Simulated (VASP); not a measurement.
# ScPt (Pmmm) in VASP: further runs

The runs below take ScPt through single point, with PBEsol.

All numbers are computed with VASP 6.6.1; they aren't measurements. Logs are shortened: lines on timing, memory, paths and dates and some standing lists are left out, and cuts for length are marked.

**1. The cell of the first run**

It takes space group Pmmm (No. 47, orthorhombic). Conventional cell: a = 3.196 Å, b = 3.270 Å, c = 3.344 Å, α = 90.00°, β = 90.00°, γ = 90.00°. Within 3.7 Å of Sc (site symmetry mmm) lie 8 Pt at 2.83 Å and 6 Sc at 3.20 to 3.34 Å. Pt (site symmetry mmm) has 8 Sc at 2.83 Å and 6 Pt at 3.20 to 3.34 Å within 3.7 Å.

**2. Single point, PBEsol (strain +0.0225 x Voigt [1, -1, 0, 0, 0, 0])**

The input, INCAR:

```
PREC     = Accurate       # precision mode
ENCUT    = 520            # plane-wave cutoff, eV
EDIFF    = 1E-6           # SCF threshold, eV
ISMEAR   = 0              # smearing method
SIGMA    = 0.15           # smearing width, eV
LREAL    = F              # projectors in reciprocal space
LASPH    = T              # aspherical terms in the spheres
NELM     = 60             # most SCF steps
ALGO     = Fast           # electronic algorithm
ISIF     = 2              # what is computed and relaxed
LWAVE    = F              # write WAVECAR
LCHARG   = F              # write CHGCAR
GGA      = PS             # functional
NBANDS   = 18             # bands
```

The input, KPOINTS:

```
Automatic mesh
0
Gamma
  14 14 14
```

The input, POSCAR:

```
ScPt
1.0
    3.3435750000      0.0000000000      0.0000000000
    0.0000000000      3.1964250000      0.0000000000
    0.0000000000      0.0000000000      3.2700000000
Sc Pt
1 1
Direct
    0.5000000000      0.5000000000      0.5000000000
    0.0000000000      0.0000000000      0.0000000000
```

Potentials or basis: VASP PAW PBE potentials, release 64 (Sc_sv, Pt).

Started as:

```bash
$ cat potpaw_PBE.64/Sc_sv/POTCAR potpaw_PBE.64/Pt/POTCAR > POTCAR
$ mpirun -np 1 vasp_std > vasp.out
```

OUTCAR:

```text
PREC = Accurate
   ENCUT = 520
   EDIFF = 1E-6
   ISMEAR = 0
   LREAL = F
   LASPH = T
   NELM = 60
   ISIF = 2
   GGA = PS

 ion  position               nearest neighbor table
   1  0.500  0.500  0.500-   2 2.83   2 2.83   2 2.83   2 2.83   2 2.83   2 2.83   2 2.83   2 2.83

   2  0.000  0.000  0.000-   1 2.83   1 2.83   1 2.83   1 2.83   1 2.83   1 2.83   1 2.83   1 2.83

  LATTYP: Found a simple orthorhombic cell.
 ALAT       =     3.1964250000
 B/A-ratio  =     1.0230179028
 C/A-ratio  =     1.0460358056

  Lattice vectors:

 A1 = (   0.0000000000,   3.1964250000,   0.0000000000)
 A2 = (   0.0000000000,   0.0000000000,   3.2700000000)
 A3 = (   3.3435750000,   0.0000000000,   0.0000000000)

Analysis of symmetry for initial positions (statically):
=====================================================================
 Subroutine PRICEL returns:
 Original cell was already a primitive cell.

 Routine SETGRP: Setting up the symmetry group for a
 simple orthorhombic supercell.

 Subroutine GETGRP returns: Found  8 space group operations
 (whereof  8 operations were pure point group operations)
 out of a pool of  8 trial point group operations.

The static configuration has the point symmetry D_2h.

Analysis of symmetry for dynamics (positions and initial velocities):
=====================================================================
 Subroutine PRICEL returns:
 Original cell was already a primitive cell.

 Routine SETGRP: Setting up the symmetry group for a
 simple orthorhombic supercell.

 Subroutine GETGRP returns: Found  8 space group operations
 (whereof  8 operations were pure point group operations)
 out of a pool of  8 trial point group operations.

The dynamic configuration has the point symmetry D_2h.

 Subroutine INISYM returns: Found  8 space group operations
 (whereof  8 operations are pure point group operations),
 and found     1 'primitive' translations

----------------------------------------------------------------------------------------

                                     Primitive cell

  volume of cell :      34.9481

  direct lattice vectors                    reciprocal lattice vectors
     3.343575000  0.000000000  0.000000000     0.299081073  0.000000000  0.000000000
     0.000000000  3.196425000  0.000000000     0.000000000  0.312849512  0.000000000
     0.000000000  0.000000000  3.270000000     0.000000000  0.000000000  0.305810398

  length of vectors
     3.343575000  3.196425000  3.270000000     0.299081073  0.312849512  0.305810398

  position of ions in fractional coordinates (direct lattice)
     0.500000000  0.500000000  0.500000000
     0.000000000  0.000000000  0.000000000

  ion indices of the primitive-cell ions
   primitive index   ion index
                 1           1
                 2           2

----------------------------------------------------------------------------------------

 KPOINTS: Automatic mesh

Automatic generation of k-mesh.
 Grid dimensions read from file:
 generate k-points for:   14   14   14

 Generating k-lattice:

  Cartesian coordinates                     Fractional coordinates (reciprocal lattice)
     0.021362934  0.000000000  0.000000000     0.071428571  0.000000000  0.000000000
     0.000000000  0.022346394  0.000000000     0.000000000  0.071428571  0.000000000
     0.000000000  0.000000000  0.021843600     0.000000000  0.000000000  0.071428571

  Length of vectors
     0.021362934  0.022346394  0.021843600

  Shift w.r.t. Gamma in fractional coordinates (k-lattice)
     0.000000000  0.000000000  0.000000000

 Subroutine IBZKPT returns following result:
 ===========================================

 Found    512 irreducible k-points:

 Following reciprocal coordinates:
            Coordinates               Weight
  0.000000  0.000000  0.000000      1.000000
  0.071429  0.000000  0.000000      2.000000
  0.142857  0.000000  0.000000      2.000000
  0.214286  0.000000  0.000000      2.000000
  0.285714  0.000000  0.000000      2.000000
  0.357143  0.000000  0.000000      2.000000
[... 16 lines left out ...]
  0.428571  0.142857  0.000000      4.000000
  0.500000  0.142857  0.000000      2.000000
 [... further k-points ...]
   k-points           NKPTS =    512   k-points in BZ     NKDIM =    512   number of bands    NBANDS=     18
   number of dos      NEDOS =    301   number of ions     NIONS =      2
   total plane-waves  NPLWV =  16128
   dimension x,y,z NGX =    28 NGY =   24 NGZ =   24
   dimension x,y,z NGXF=    56 NGYF=   48 NGZF=   48
   ions per type =               1   1
   NGX,Y,Z   is equivalent  to a cutoff of  13.92, 12.48, 12.20 a.u.
   NGXF,Y,Z  is equivalent  to a cutoff of  27.84, 24.96, 24.40 a.u.
 SYSTEM =  unknown system
   PREC   = accura    normal or accurate (medium, high low for compatibility)
   ISTART =      0    job   : 0-new  1-cont  2-samecut
   ICHARG =      2    charge: 1-file 2-atom 10-const
   ISPIN  =      1    spin polarized calculation?
   LNONCOLLINEAR =      F non collinear calculations
   LSORBIT =      F    spin-orbit coupling
   LASPH  =      T    aspherical Exc in radial PAW
   ENCUT  =  520.0 eV  38.22 Ry    6.18 a.u.   6.22  5.94  6.08*2*pi/ulx,y,z
   NELM   =     60;   NELMIN=  2; NELMDL= -5     # of ELM steps
   EDIFF  = 0.1E-05   stopping-criterion for ELM
   LREAL  =      F    real-space projection
   EDIFFG = 0.1E-04   stopping-criterion for IOM
   NSW    =      0    number of steps for IOM
   IBRION =     -1    ionic relax: 0-MD 1-quasi-New 2-CG
   NFREE  =      0    steps in history (QN), initial steepest desc. (CG)
   ISIF   =      2    stress and relaxation
   ISYM   =      2    0-nonsym 1-usesym 2-fastsym
   POTIM  = 0.5000    time-step for ionic-motion
   TEBEG  =    0.0;   TEEND  =   0.0 temperature during run
   PSTRESS=    0.0 pullay stress
   NELECT =      21.0000    total number of electrons
   NUPDOWN=      -1.0000    fix difference up-down
   EMIN   =  10.00;   EMAX   =-10.00  energy-range for DOS
   EFERMI =   0.00;   METHOD = LEGACY
   ISMEAR =     0;   SIGMA  =   0.15  broadening in eV -4-tet -1-fermi 0-gaus
   EFERMI_NEDOS =   21; number of points for ismear=-14 and -15
   IALGO  =     68    algorithm
   IMIX   =      4    mixing-type and parameters
     AMIX     =   0.40;   BMIX     =  1.00
     AMIX_MAG =   1.60;   BMIX_MAG =  1.00
  volume/ion in A,a.u.               =      17.47       117.92
  Fermi-wavevector in a.u.,A,eV,Ry     =   1.381466  2.610592 25.966009  1.908448
  Thomas-Fermi vector in A             =   2.506248
   LORBIT       =      0    0 simple, 1 ext, 2 COOP (PROOUT), +10 PAW based schemes
   GGA     = PS    functional components
   LHFCALC =     F    Hartree Fock is set to
   AEXX    =    0.0000 exact exchange contribution
   IVDW    =     0    specifies the selected vdW correction
   LEPSILON=     F    determine dielectric tensor
   LRPA    =     F    only Hartree local field effects (RPA)
 non-spin polarized calculation
 RMM-DIIS sequential band-by-band and
 Gauss-broadening in eV      SIGMA  =   0.15
  energy-cutoff  :      520.00
  volume of cell :       34.95
 maximum number of plane-waves:       956
 NGX is ok and might be reduce to    28
   NGX = 13   NGY = 11   NGZ = 13

 number of electron      21.0000003 magnetization

 Free energy of the ion-electron system (eV)
  ---------------------------------------------------
  ext. energy  EPLUGINS =         0.00000000
  ---------------------------------------------------
  free energy    TOTEN  =       -15.97147863 eV

  energy without entropy =      -15.95670226  energy(sigma->0) =      -15.96409045

 E-fermi :   7.8850     XC(G=0): -12.1161

 val. band max:        7.8733458818   @ k =   0.0000   0.0000   0.4286
 cond. band min:       7.8856509562   @ k =   0.4286   0.2143   0.4286
 fundamental gap:      0.0123050744
 Fermi energy:         7.8849837488

 k-point     1 :       0.0000    0.0000    0.0000
  band No.  band energies     occupation
      1     -41.6880      2.00000
      2     -20.3232      2.00000
      3     -20.3079      2.00000
      4     -20.2890      2.00000
      5      -0.2453      2.00000
      6       2.6553      2.00000
[... 10 lines left out ...]
     17      15.1746      0.00000
     18      15.8206      0.00000

 k-point     2 :       0.0714    0.0000    0.0000
  band No.  band energies     occupation
      1     -41.6871      2.00000
      2     -20.3336      2.00000
      3     -20.3075      2.00000
      4     -20.2886      2.00000
      5      -0.1560      2.00000
      6       2.7020      2.00000
[... 10 lines left out ...]
     17      15.4845      0.00000
     18      16.1000      0.00000

 k-point     3 :       0.1429    0.0000    0.0000
  band No.  band energies     occupation
      1     -41.6846      2.00000
      2     -20.3624      2.00000
      3     -20.3065      2.00000
      4     -20.2874      2.00000
      5       0.1053      2.00000
      6       2.7927      2.00000
[... 10 lines left out ...]
     17      16.2675      0.00000
     18      16.8320      0.00000

 k-point     4 :       0.2143    0.0000    0.0000
  band No.  band energies     occupation
      1     -41.6810      2.00000
      2     -20.4038      2.00000
      3     -20.3049      2.00000
      4     -20.2858      2.00000
      5       0.5170      2.00000
      6       2.9325      2.00000
[... 10 lines left out ...]
     17      17.3153      0.00000
     18      17.8438      0.00000

 k-point     5 :       0.2857    0.0000    0.0000
  band No.  band energies     occupation
      1     -41.6769      2.00000
      2     -20.4493      2.00000
      3     -20.3032      2.00000
      4     -20.2840      2.00000
      5       1.0348      2.00000
      6       3.1026      2.00000
[... 10 lines left out ...]
     17      18.5086      0.00000
     18      19.0181      0.00000

 k-point     6 :       0.3571    0.0000    0.0000
  band No.  band energies     occupation
      1     -41.6733      2.00000
      2     -20.4900      2.00000
      3     -20.3017      2.00000
      4     -20.2823      2.00000
      5       1.5754      2.00000
      6       3.2732      2.00000
[... 10 lines left out ...]
     17      19.7680      0.00000
     18      20.2703      0.00000

 k-point     7 :       0.4286    0.0000    0.0000
  band No.  band energies     occupation
      1     -41.6708      2.00000
      2     -20.5179      2.00000
      3     -20.3006      2.00000
      4     -20.2812      2.00000
      5       2.0015      2.00000
      6       3.4039      2.00000
[... 10 lines left out ...]
     17      20.9884      0.00000
     18      21.7061      0.00000

 k-point     8 :       0.5000    0.0000    0.0000
  band No.  band energies     occupation
      1     -41.6699      2.00000
      2     -20.5279      2.00000
      3     -20.3002      2.00000
      4     -20.2807      2.00000
      5       2.1645      2.00000
      6       3.4536      2.00000
[... 10 lines left out ...]
     17      21.7303      0.00000
     18      22.3322      0.00000
[... 229 lines left out ...]
     17      15.3534      0.00000
     18      17.0451      0.00000

 k-point    20 :       0.2143    0.1429    0.0000
  band No.  band energies     occupation
      1     -41.6757      2.00000
      2     -20.3984      2.00000
      3     -20.3390      2.00000
      4     -20.3006      2.00000
      5       0.8575      2.00000
      6       3.0903      2.00000
[... 10 lines left out ...]
     17      16.1734      0.00000
     18      17.8459      0.00000

 k-point    21 :       0.2857    0.1429    0.0000
  band No.  band energies     occupation
      1     -41.6719      2.00000
      2     -20.4419      2.00000
      3     -20.3360      2.00000
      4     -20.2983      2.00000
      5       1.3325      2.00000
      6       3.2403      2.00000
[... 10 lines left out ...]
     17      17.0899      0.00000
     18      18.8478      0.00000

 k-point    22 :       0.3571    0.1429    0.0000
  band No.  band energies     occupation
      1     -41.6684      2.00000
      2     -20.4810      2.00000
      3     -20.3332      2.00000
      4     -20.2962      2.00000
      5       1.8214      2.00000
      6       3.3929      2.00000
[... 10 lines left out ...]
     17      17.9717      0.00000
     18      19.9699      0.00000

 k-point    23 :       0.4286    0.1429    0.0000
  band No.  band energies     occupation
      1     -41.6660      2.00000
      2     -20.5078      2.00000
      3     -20.3313      2.00000
      4     -20.2948      2.00000
      5       2.2081      2.00000
      6       3.5309      2.00000
[... 10 lines left out ...]
     17      18.6969      0.00000
     18      21.0983      0.00000

 k-point    24 :       0.5000    0.1429    0.0000
  band No.  band energies     occupation
      1     -41.6651      2.00000
      2     -20.5174      2.00000
      3     -20.3306      2.00000
      4     -20.2943      2.00000
      5       2.3597      2.00000
      6       3.6147      2.00000
[... 10 lines left out ...]
     17      19.0290      0.00000
     18      20.7579      0.00000

 [... further k-points ...]

------------------------ aborting loop because EDIFF is reached ----------------------------------------

  FORCE on cell =-STRESS in cart. coord.  units (eV):
  Direction    XX          YY          ZZ          XY          YZ          ZX
  --------------------------------------------------------------------------------------
  -------------------------------------------------------------------------------------
  Total       -0.6288880      0.0658749     -0.2045442      0.0000000      0.0000000      0.0000000
  in kB      -28.8310552      3.0199999     -9.3772262      0.0000000      0.0000000      0.0000000
  external PRESSURE =     -11.7294272 kB  Pullay stress =       0.0000000 kB

 VOLUME and BASIS-vectors are now :
 -----------------------------------------------------------------------------
  energy-cutoff  :      520.00
  volume of cell :       34.95
      direct lattice vectors                 reciprocal lattice vectors
     3.343575000  0.000000000  0.000000000     0.299081073  0.000000000  0.000000000
     0.000000000  3.196425000  0.000000000     0.000000000  0.312849512  0.000000000
     0.000000000  0.000000000  3.270000000     0.000000000  0.000000000  0.305810398

 POSITION                                       TOTAL-FORCE (eV/Angst)
 -----------------------------------------------------------------------------------
      1.67179      1.59821      1.63500         0.000000      0.000000      0.000000
      0.00000      0.00000      0.00000         0.000000      0.000000      0.000000
 -----------------------------------------------------------------------------------
    total drift:                                0.000000      0.000000      0.000000

  FREE ENERGIE OF THE ION-ELECTRON SYSTEM (eV)
  ---------------------------------------------------
  free  energy   TOTEN  =       -15.9714786332 eV

  energy  without entropy=      -15.9567022617  energy(sigma->0) =      -15.96409045
```

It took 4.4 min on 1 thread of Intel Xeon Platinum 8259CL at 2.50GHz (Skylake/Cascade Lake), shared host; peak memory 0.42 GiB.

What came out:

```
Free energy            : -15.9715 eV
Pressure               : -1.2 GPa
Band gap on the k mesh : zero (an odd number of electrons rules out a gap without spin polarisation)
```

Stress tensor (GPa, compression positive):
```
-2.88  0.00  0.00
 0.00  0.30  0.00
 0.00  0.00 -0.94
```

Caveat: the cell differs from its parent crystal (strain +0.0225 x Voigt [1, -1, 0, 0, 0, 0]); the PAW data sets were made with another functional, which shifts forces and pressure a little; spin-orbit coupling is left out, which moves the levels of the heavy elements.

**3. Single point, PBEsol (strain +0.0075 x Voigt [1, -1, 0, 0, 0, 0])**

The input, INCAR:

```
SYSTEM = ScPt
ALGO     = Fast           ! electronic algorithm
EDIFF    = 1E-6           ! SCF threshold, eV
ENCUT    = 520            ! plane-wave cutoff, eV
GGA      = PS             ! functional
ISIF     = 2              ! what is computed and relaxed
ISMEAR   = 0              ! smearing method
LASPH    = .True.         ! aspherical terms in the spheres
LCHARG   = .False.        ! write CHGCAR
LREAL    = .False.        ! projectors in reciprocal space
LWAVE    = .False.        ! write WAVECAR
NBANDS   = 18             ! bands
NELM     = 80             ! most SCF steps
PREC     = Accurate       ! precision mode
SIGMA    = 0.15           ! smearing width, eV
```

The input, KPOINTS:

```
k-points
0
Gamma
  14 14 14
  0 0 0
```

The input, POSCAR:

```
ScPt
1.0
    3.2945250000      0.0000000000      0.0000000000
    0.0000000000      3.2454750000      0.0000000000
    0.0000000000      0.0000000000      3.2700000000
Sc Pt
1 1
Direct
    0.5000000000      0.5000000000      0.5000000000
    0.0000000000      0.0000000000      0.0000000000
```

Potentials or basis: VASP PAW PBE potentials, release 64 (Sc_sv, Pt).

Started as:

```bash
$ cat potpaw_PBE.64/Sc_sv/POTCAR potpaw_PBE.64/Pt/POTCAR > POTCAR
$ mpirun -np 1 vasp_std > vasp.out
```

Wall time 3.6 min (1 thread of Intel Xeon Platinum 8259CL at 2.50GHz (Skylake/Cascade Lake), shared host); peak memory 0.42 GiB.

Results (log left out):

```
Free energy            : -15.9793 eV
Pressure               : -1.2 GPa
Band gap on the k mesh : zero (an odd number of electrons rules out a gap without spin polarisation)
```

Stress tensor (GPa, compression positive):
```
-1.91  0.00  0.00
 0.00 -0.55  0.00
 0.00  0.00 -1.17
```

Levels at points of the mesh, in eV from the Fermi level:
```tsv
k point	band 8	band 9	band 10	band 11	band 12	band 13	band 14	band 15
(0.00, 0.00, 0.00)	-2.85	-2.81	-2.76	1.44	1.55	3.52	3.52	3.52
(0.50, 0.00, 0.00)	-3.19	-3.15	-2.37	-0.98	-0.11	1.24	1.30	2.78
(0.00, 0.50, 0.00)	-3.25	-3.21	-2.42	-0.77	-0.06	1.15	1.21	2.74
(0.50, 0.50, 0.00)	-3.85	-1.57	-0.77	0.28	0.31	2.00	3.55	3.59
(0.00, 0.00, 0.50)	-3.24	-3.16	-2.40	-0.88	-0.09	1.16	1.29	2.76
(0.50, 0.00, 0.50)	-3.80	-1.60	-0.85	0.24	0.25	1.93	3.56	3.59
(0.00, 0.50, 0.50)	-3.91	-1.53	-0.70	0.34	0.35	2.08	3.56	3.58
(0.50, 0.50, 0.50)	-1.54	-1.47	-1.41	-1.38	-1.36	3.08	3.72	3.78
```

Caveat: the cell differs from its parent crystal (strain +0.0075 x Voigt [1, -1, 0, 0, 0, 0]); the PAW data sets were made with another functional, which shifts forces and pressure a little; spin-orbit coupling is left out, which moves the levels of the heavy elements.
